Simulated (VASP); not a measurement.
Set up this calculation in VASP 6.6.1, as the native input.

```yaml
Task: single point
Functional: PBE
Potentials_or_basis: VASP PAW PBE potentials, release 64 (Tl_d, In_d, F)
Cutoff: 520 eV
k_mesh: 6 × 6 × 4
Occupations: gaussian, width 0.01 eV
Spin: no spin polarisation
Dipole_correction: no
Further_INCAR_settings: ALGO = Normal; EDIFF = 1e-07; NBANDS = 28
```

The structure of TlInF2 lies in POSCAR:

```
TlInF2
1.0
    3.7316139312      0.0000000000      0.0000000000
    0.0000000000      3.7316139312      0.0000000000
    0.0000000000      0.0000000000      6.2820593584
Tl In F
1 1 2
Direct
    0.5000000000      0.0000000000      0.2658306701
    0.0000000000      0.5000000000      0.7589849067
    0.0000000000      0.5000000000      0.1177217967
    0.5000000000      0.0000000000      0.8574626265
```

One way to write it, as run:

INCAR

```
PREC     = Accurate       # precision mode
ENCUT    = 520            # plane-wave cutoff, eV
EDIFF    = 1E-7           # SCF threshold, eV
ISMEAR   = 0              # smearing method
SIGMA    = 0.01           # smearing width, eV
LREAL    = F              # projectors in reciprocal space
LASPH    = T              # aspherical terms in the spheres
NELM     = 80             # most SCF steps
ALGO     = Normal         # electronic algorithm
ISIF     = 2              # what is computed and relaxed
LWAVE    = F              # write WAVECAR
LCHARG   = F              # write CHGCAR
GGA      = PE             # functional
NBANDS   = 28             # bands
```

KPOINTS

```
regular mesh
0
Gamma
  6 6 4
```

Potentials or basis: VASP PAW PBE potentials, release 64 (Tl_d, In_d, F).

The run is started by

```sh
$ cat potpaw_PBE.64/Tl_d/POTCAR potpaw_PBE.64/In_d/POTCAR potpaw_PBE.64/F/POTCAR > POTCAR
$ mpirun -np 1 vasp_std > vasp.out
```

Results of the run:

The pressure is -0.1 GPa, the largest force is 0.035 eV/Å and the band gap on the k mesh is 2.02 eV, indirect (least direct gap 2.34 eV).

Caveat: spin-orbit coupling is left out, which moves the levels of the heavy elements.

Wall time 28 s on 1 thread of Intel(R) Xeon(R) Platinum 8559C (Emerald Rapids), with other jobs on the host, peak memory 0.22 GiB.
